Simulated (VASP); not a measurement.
# Cs2AgSbCl6 (Fm-3m) in VASP: notebook

Cs2AgSbCl6 is run at these levels: r2SCAN; tasks: single point.

Everything below comes from runs of VASP 6.6.1. Logs are shortened: lines on timing, memory, paths and dates and some standing lists are left out, and cuts for length are marked.

### 1 The cell of the first run

Symmetry: Fm-3m, No. 225, cubic system. The conventional cell has a = 10.637 Å, b = 10.637 Å, c = 10.637 Å, α = 90.00°, β = 90.00°, γ = 90.00°. Within 4.9 Å of Cs (site symmetry -43m) lie 12 Cl at 3.76 Å and 4 Ag at 4.61 Å and 4 Sb at 4.61 Å. Within 3.5 Å of Ag (site symmetry m-3m) lie 6 Cl at 2.67 Å. Within 3.5 Å of Sb (site symmetry m-3m) lie 6 Cl at 2.64 Å. Cl (site symmetry 4mm) has 1 Sb at 2.64 Å and 1 Ag at 2.67 Å within 3.5 Å.

### 2 Single point, r2SCAN

POSCAR

```
Cs2AgSbCl6
1.0
    0.0000000000      5.3184209100      5.3184209100
    5.3184209100      0.0000000000      5.3184209100
    5.3184209100      5.3184209100      0.0000000000
Cs Ag Sb Cl
2 1 1 6
Direct
    0.2500000000      0.2500000000      0.2500000000
    0.7500000000      0.7500000000      0.7500000000
    0.5000000000      0.5000000000      0.5000000000
    0.0000000000      0.0000000000      0.0000000000
    0.7514723258      0.2485276742      0.2485276742
    0.2485276742      0.7514723258      0.2485276742
    0.2485276742      0.7514723258      0.7514723258
    0.7514723258      0.2485276742      0.7514723258
    0.2485276742      0.2485276742      0.7514723258
    0.7514723258      0.7514723258      0.2485276742
```

INCAR.step1

```
SYSTEM = Cs2AgSbCl6
  ALGO = Normal
  EDIFF = 1E-4
  ENCUT = 520
  GGA = PE
  ISMEAR = -1
  LASPH = .True.
  LCHARG = .False.
  LREAL = .False.
  LWAVE = .True.
  NBANDS = 49
  NELM = 100
  PREC = Accurate
  SIGMA = 0.02
```

INCAR.step2

```
SYSTEM = Cs2AgSbCl6
  ALGO = Normal
  EDIFF = 1E-6
  ENCUT = 520
  ISIF = 2
  ISMEAR = -1
  ISTART = 1
  LASPH = .True.
  LCHARG = .False.
  LMIXTAU = .True.
  LREAL = .False.
  LWAVE = .False.
  METAGGA = R2SCAN
  NBANDS = 49
  NELM = 100
  PREC = Accurate
  SIGMA = 0.02
```

KPOINTS

```
k-points
0
Gamma
  6 6 6
  0 0 0
```

Potentials or basis: VASP PAW PBE potentials, release 64 (Cs_sv, Ag, Sb, Cl).

Started as:

```console
$ cat potpaw_PBE.64/Cs_sv/POTCAR potpaw_PBE.64/Ag/POTCAR potpaw_PBE.64/Sb/POTCAR potpaw_PBE.64/Cl/POTCAR > POTCAR
$ cp INCAR.step1 INCAR
$ mpirun -np 1 vasp_std > vasp.out
$ cp INCAR.step2 INCAR
$ mpirun -np 1 vasp_std > vasp.out
```

OUTCAR:

```text
SYSTEM = Cs2AgSbCl6
   EDIFF = 1E-6
   ENCUT = 520
   ISIF = 2
   ISMEAR = -1
   ISTART = 1
   LASPH = .True.
   LREAL = .False.
   METAGGA = R2SCAN
   NELM = 100
   PREC = Accurate

 ion  position               nearest neighbor table
   1  0.250  0.250  0.250-
   2  0.750  0.750  0.750-
   3  0.500  0.500  0.500-   5 2.67   6 2.67   7 2.67   8 2.67   9 2.67  10 2.67
   4  0.000  0.000  0.000-   5 2.64   6 2.64   7 2.64   8 2.64   9 2.64  10 2.64
   5  0.751  0.249  0.249-   4 2.64   3 2.67
   6  0.249  0.751  0.249-   4 2.64   3 2.67
   7  0.249  0.751  0.751-   4 2.64   3 2.67
   8  0.751  0.249  0.751-   4 2.64   3 2.67
   9  0.249  0.249  0.751-   4 2.64   3 2.67
  10  0.751  0.751  0.249-   4 2.64   3 2.67

  LATTYP: Found a face centered cubic cell.
 ALAT       =    10.6368418200

  Lattice vectors:

 A1 = (   0.0000000000,   5.3184209100,   5.3184209100)
 A2 = (   5.3184209100,   0.0000000000,   5.3184209100)
 A3 = (   5.3184209100,   5.3184209100,   0.0000000000)

Analysis of symmetry for initial positions (statically):
=====================================================================
 Subroutine PRICEL returns:
 Original cell was already a primitive cell.

 Routine SETGRP: Setting up the symmetry group for a
 face centered cubic supercell.

 Subroutine GETGRP returns: Found 48 space group operations
 (whereof 48 operations were pure point group operations)
 out of a pool of 48 trial point group operations.

The static configuration has the point symmetry O_h .

Analysis of symmetry for dynamics (positions and initial velocities):
=====================================================================
 Subroutine PRICEL returns:
 Original cell was already a primitive cell.

 Routine SETGRP: Setting up the symmetry group for a
 face centered cubic supercell.

 Subroutine GETGRP returns: Found 48 space group operations
 (whereof 48 operations were pure point group operations)
 out of a pool of 48 trial point group operations.

The dynamic configuration has the point symmetry O_h .

 Subroutine INISYM returns: Found 48 space group operations
 (whereof 48 operations are pure point group operations),
 and found     1 'primitive' translations
[... 96 lines left out ...]
   ISPIN  =      1    spin polarized calculation?
   LNONCOLLINEAR =      F non collinear calculations
   LSORBIT =      F    spin-orbit coupling
   LASPH  =      T    aspherical Exc in radial PAW
   ENCUT  =  520.0 eV  38.22 Ry    6.18 a.u.  13.98 13.98 13.98*2*pi/ulx,y,z
   NELM   =    100;   NELMIN=  2; NELMDL=  0     # of ELM steps
   EDIFF  = 0.1E-05   stopping-criterion for ELM
   LREAL  =      F    real-space projection
[... 7 lines left out ...]
   TEBEG  =    0.0;   TEEND  =   0.0 temperature during run
   PSTRESS=    0.0 pullay stress
   NELECT =      76.0000    total number of electrons
   NUPDOWN=      -1.0000    fix difference up-down
   EMIN   =  10.00;   EMAX   =-10.00  energy-range for DOS
   EFERMI =   0.00;   METHOD = LEGACY
   ISMEAR =    -1;   SIGMA  =   0.02  broadening in eV -4-tet -1-fermi 0-gaus
   EFERMI_NEDOS =   21; number of points for ismear=-14 and -15
   IALGO  =     38    algorithm
   IMIX   =      4    mixing-type and parameters
     AMIX     =   0.40;   BMIX     =  1.00
     AMIX_MAG =   1.60;   BMIX_MAG =  1.00
  volume/ion in A,a.u.               =      30.09       203.04
  Fermi-wavevector in a.u.,A,eV,Ry     =   1.034872  1.955625 14.571298  1.070960
  Thomas-Fermi vector in A             =   2.169188
   LORBIT       =      0    0 simple, 1 ext, 2 COOP (PROOUT), +10 PAW based schemes
   METAGGA = R2SCAN    functional components
   LHFCALC =     F    Hartree Fock is set to
   AEXX    =    0.0000 exact exchange contribution
   IVDW    =     0    specifies the selected vdW correction
   LEPSILON=     F    determine dielectric tensor
   LRPA    =     F    only Hartree local field effects (RPA)
 non-spin polarized calculation
  energy-cutoff  :      520.00
  volume of cell :      300.87
 maximum number of plane-waves:      8144
   NGX = 27   NGY = 27   NGZ = 27

 number of electron      75.9999999 magnetization

 Free energy of the ion-electron system (eV)
  ---------------------------------------------------
  ext. energy  EPLUGINS =         0.00000000
  ---------------------------------------------------
  free energy    TOTEN  =      -148.45374177 eV

  energy without entropy =     -148.45374177  energy(sigma->0) =     -148.45374177

 E-fermi :   2.6064     XC(G=0):  -8.8499

 val. band max:        2.1213823780   @ k =   0.5000   0.5000   0.0000
 cond. band min:       3.6975862430   @ k =   0.5000   0.0000   0.0000
 fundamental gap:      1.5762038650
 Fermi energy:         2.6064486676

 k-point     1 :       0.0000    0.0000    0.0000
  band No.  band energies     occupation
      1     -19.4599      2.00000
      2     -19.4439      2.00000
      3     -14.1775      2.00000
      4     -13.5745      2.00000
      5     -13.5745      2.00000
      6     -13.5745      2.00000
[... 821 lines left out ...]
     48       8.9336      0.00000
     49       8.9392      0.00000

------------------------ aborting loop because EDIFF is reached ----------------------------------------

  FORCE on cell =-STRESS in cart. coord.  units (eV):
  Direction    XX          YY          ZZ          XY          YZ          ZX
  --------------------------------------------------------------------------------------
  -------------------------------------------------------------------------------------
  Total        0.9655645      0.9655645      0.9655645     -0.0000000     -0.0000000      0.0000000
  in kB        5.1417831      5.1417831      5.1417831     -0.0000000     -0.0000000      0.0000000
  external PRESSURE =       5.1417831 kB  Pullay stress =       0.0000000 kB

 VOLUME and BASIS-vectors are now :
 -----------------------------------------------------------------------------
  energy-cutoff  :      520.00
  volume of cell :      300.87
      direct lattice vectors                 reciprocal lattice vectors
     0.000000000  5.318420910  5.318420910    -0.094012867  0.094012867  0.094012867
     5.318420910  0.000000000  5.318420910     0.094012867 -0.094012867  0.094012867
     5.318420910  5.318420910  0.000000000     0.094012867  0.094012867 -0.094012867

 POSITION                                       TOTAL-FORCE (eV/Angst)
 -----------------------------------------------------------------------------------
      2.65921      2.65921      2.65921         0.000000     -0.000000      0.000000
      7.97763      7.97763      7.97763         0.000000     -0.000000     -0.000000
      5.31842      5.31842      5.31842         0.000000      0.000000     -0.000000
      0.00000      0.00000      0.00000         0.000000      0.000000      0.000000
      2.64355      5.31842      5.31842        -0.022261      0.000000      0.000000
      5.31842      2.64355      5.31842         0.000000     -0.022261      0.000000
      7.99329      5.31842      5.31842         0.022261      0.000000      0.000000
      5.31842      7.99329      5.31842         0.000000      0.022261      0.000000
      5.31842      5.31842      2.64355         0.000000      0.000000     -0.022261
      5.31842      5.31842      7.99329         0.000000      0.000000      0.022261
 -----------------------------------------------------------------------------------
    total drift:                                0.000000      0.000000      0.000000

  FREE ENERGIE OF THE ION-ELECTRON SYSTEM (eV)
  ---------------------------------------------------
  free  energy   TOTEN  =      -148.4537417743 eV

  energy  without entropy=     -148.4537417743  energy(sigma->0) =     -148.45374177
```

OUTCAR.step1:

```text
SYSTEM = Cs2AgSbCl6
   EDIFF = 1E-4
   ENCUT = 520
   GGA = PE
   ISMEAR = -1
   LASPH = .True.
[... 1072 lines left out ...]
      5.31842      7.99329      5.31842         0.000000     -0.018291      0.000000
      5.31842      5.31842      2.64355         0.000000     -0.000000      0.018291
      5.31842      5.31842      7.99329         0.000000     -0.000000     -0.018291
 -----------------------------------------------------------------------------------
    total drift:                                0.000000      0.000000      0.000000

  FREE ENERGIE OF THE ION-ELECTRON SYSTEM (eV)
  ---------------------------------------------------
  free  energy   TOTEN  =       -32.5081812836 eV

  energy  without entropy=      -32.5081812836  energy(sigma->0) =      -32.50818128
```

It took 40 min on 1 thread of Intel Xeon 8259CL, shared host; peak memory 0.61 GiB.

Results:

```yaml
Free_energy: -148.4537 eV
Pressure: 0.5 GPa
Largest_force: 0.022 eV/Å
Band_gap_on_the_k_mesh: 1.58 eV (least direct gap 2.67 eV)
```

Forces on the atoms (eV/Å):
```
Cs   0.000  0.000  0.000
Cs   0.000  0.000  0.000
Ag   0.000  0.000  0.000
Sb   0.000  0.000  0.000
Cl  -0.022  0.000  0.000
Cl   0.000 -0.022  0.000
Cl   0.022  0.000  0.000
Cl   0.000  0.022  0.000
Cl   0.000  0.000 -0.022
Cl   0.000  0.000  0.022
```

Levels at points of the mesh, in eV from the valence-band top:
```
           k point  band 36  band 37  band 38  band 39  band 40  band 41
(0.00, 0.00, 0.00)    -2.34    -1.25    -1.25     2.46     2.46     2.46
(0.50, 0.00, 0.00)    -1.85    -1.85    -1.42     1.58     3.67     3.67
(0.50, 0.50, 0.00)    -2.17    -1.25     0.00     2.92     2.92     3.24
```

Caveat: the PAW data sets were made with another functional, which shifts forces and pressure a little; spin-orbit coupling is left out, which moves the levels of the heavy elements. A k mesh can miss the band edges.

### 3 Single point, r2SCAN

This run uses another cell than the first one, of 30.70 Å³/atom.

POSCAR

```
Cs2AgSbCl6
1.0
    0.0000000000      5.3543572700      5.3543572700
    5.3543572700      0.0000000000      5.3543572700
    5.3543572700      5.3543572700      0.0000000000
Cs Ag Sb Cl
2 1 1 6
Direct
    0.2500000000      0.2500000000      0.2500000000
    0.7500000000      0.7500000000      0.7500000000
    0.5000000000      0.5000000000      0.5000000000
    0.0000000000      0.0000000000      0.0000000000
    0.7520481600      0.2479518400      0.2479518400
    0.2479518400      0.7520481600      0.2479518400
    0.2479518400      0.7520481600      0.7520481600
    0.7520481600      0.2479518400      0.7520481600
    0.2479518400      0.2479518400      0.7520481600
    0.7520481600      0.7520481600      0.2479518400
```

INCAR.step1

```
  PREC = Accurate
  ENCUT = 520
  ISMEAR = -1
  SIGMA = 0.02
  LREAL = F
  LASPH = T
  NELM = 80
  NBANDS = 49
  GGA = PE
  ALGO = Normal
  EDIFF = 1E-4
  LWAVE = T
  LCHARG = F
```

INCAR.step2

```
  PREC = Accurate
  ENCUT = 520
  EDIFF = 1E-7
  ISMEAR = -1
  SIGMA = 0.02
  LREAL = F
  LASPH = T
  NELM = 80
  ALGO = Normal
  ISIF = 2
  LWAVE = F
  LCHARG = F
  METAGGA = R2SCAN
  LMIXTAU = T
  NBANDS = 49
  ISTART = 1
```

KPOINTS

```
regular mesh
0
Gamma
  6 6 6
```

Potentials or basis: VASP PAW PBE potentials, release 64 (Cs_sv, Ag, Sb, Cl).

Started as:

```console
$ cat potpaw_PBE.64/Cs_sv/POTCAR potpaw_PBE.64/Ag/POTCAR potpaw_PBE.64/Sb/POTCAR potpaw_PBE.64/Cl/POTCAR > POTCAR
$ cp INCAR.step1 INCAR
$ mpirun -np 1 vasp_std > vasp.out
$ cp INCAR.step2 INCAR
$ mpirun -np 1 vasp_std > vasp.out
```

It took 51 min on 1 thread of Intel Xeon 8259CL, shared host; peak memory 0.62 GiB.

It converged, with:

- Free energy: -148.4644 eV
- Pressure: -0.1 GPa
- Largest force: 0.030 eV/Å
- Band gap on the k mesh: 1.62 eV (least direct gap 2.69 eV)

Forces on the atoms (eV/Å):
```
Cs   0.000  0.000  0.000
Cs   0.000  0.000  0.000
Ag   0.000  0.000  0.000
Sb   0.000  0.000  0.000
Cl  -0.030  0.000  0.000
Cl   0.000 -0.030  0.000
Cl   0.030  0.000  0.000
Cl   0.000  0.030  0.000
Cl   0.000  0.000 -0.030
Cl   0.000  0.000  0.030
```

Levels at points of the mesh, in eV from the valence-band top:
```
           k point  band 35  band 36  band 37  band 38  band 39  band 40  band 41  band 42
(0.00, 0.00, 0.00)    -2.23    -2.23    -1.21    -1.21     2.52     2.52     2.52     4.32
(0.50, 0.00, 0.00)    -2.29    -1.79    -1.79    -1.36     1.62     3.67     3.67     5.66
(0.50, 0.50, 0.00)    -2.08    -2.08    -1.21     0.00     2.96     2.96     3.27     4.77
```

Caveat: the PAW data sets were made with another functional, which shifts forces and pressure a little; spin-orbit coupling is left out, which moves the levels of the heavy elements.
